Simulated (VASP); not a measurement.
Calculation: revPBE GGA, VASP's PBE PAW potentials (set 64) (plane waves; VASP 6.6.1). For the first row: Numerical set-up: 520 eV cut-off, 12×12×12 Γ-centred mesh, Gaussian smearing of 0.050 eV, potentials B N.

```tsv
system	energy (eV/atom)
BN (zinc blende)	-8.3868
B atom	-0.5896
N atom	-3.1800
```

Atoms are spin-polarised in a large box without symmetry, with the spin fixed by Hund's rule, and may not be in the lowest state of each functional; no zero-point energy is added.

What is the cohesive energy per atom of BN?

The references average (1×(-0.5896) + 1×(-3.1800))/2 = -1.8848 eV, so the cohesive energy is -1.8848 − (-8.3868) = 6.502 eV/atom. Measured: 6.760 eV/atom at 0 K (as given by Daniel Mejia-Rodriguez et al., Physical Review B (2018), arXiv:1807.09216; static lattice: zero-point vibration energy added).
